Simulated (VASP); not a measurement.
**RuRh: equation of state with PBEsol**

The system is RuRh.

```
CELL_PARAMETERS angstrom
2.69394 0.00000 0.00000
-1.34697 2.33302 0.00000
0.00000 0.00000 4.26839
ATOMIC_POSITIONS crystal
Rh 0.66667 0.33333 0.00000
Ru 0.00000 0.00000 0.50000
```

The cell comes from a database or a generator and needn't be the stable form of this composition.

* Program: VASP 6.6.1
* Task: equation of state
* Functional: PBEsol
* Potentials or basis: VASP PAW PBE potentials, release 64 (Rh_pv, Ru_pv)
* Cutoff: 520 eV
* k mesh: 10 × 10 × 6
* Occupations: fermi-dirac, width 0.05 eV
* Spin: no spin polarisation

```json
{"Equilibrium volume": "13.42 Å³/atom", "Bulk modulus at fixed shape and positions": "321 GPa", "Pressure derivative of the bulk modulus": "5.0 (rough: it moves with the points fitted)"}
```

Energy against volume, from the lowest point:
```
volume (Å³/atom)  energy (meV/atom)
          12.877              24.00
          13.145               5.91
          13.413               0.00
          13.682               4.89
          13.950              19.36
```

All runs of the series together: 110 s on 1 thread of Intel(R) Xeon(R) Platinum 8488C (Sapphire Rapids), with other jobs on the host.

Caveat: the cell was scaled at fixed shape and fractional positions, which overstates the stiffness of a crystal with free parameters, most of all of layers and chains; the PAW data sets were made with another functional, which shifts forces and pressure a little.
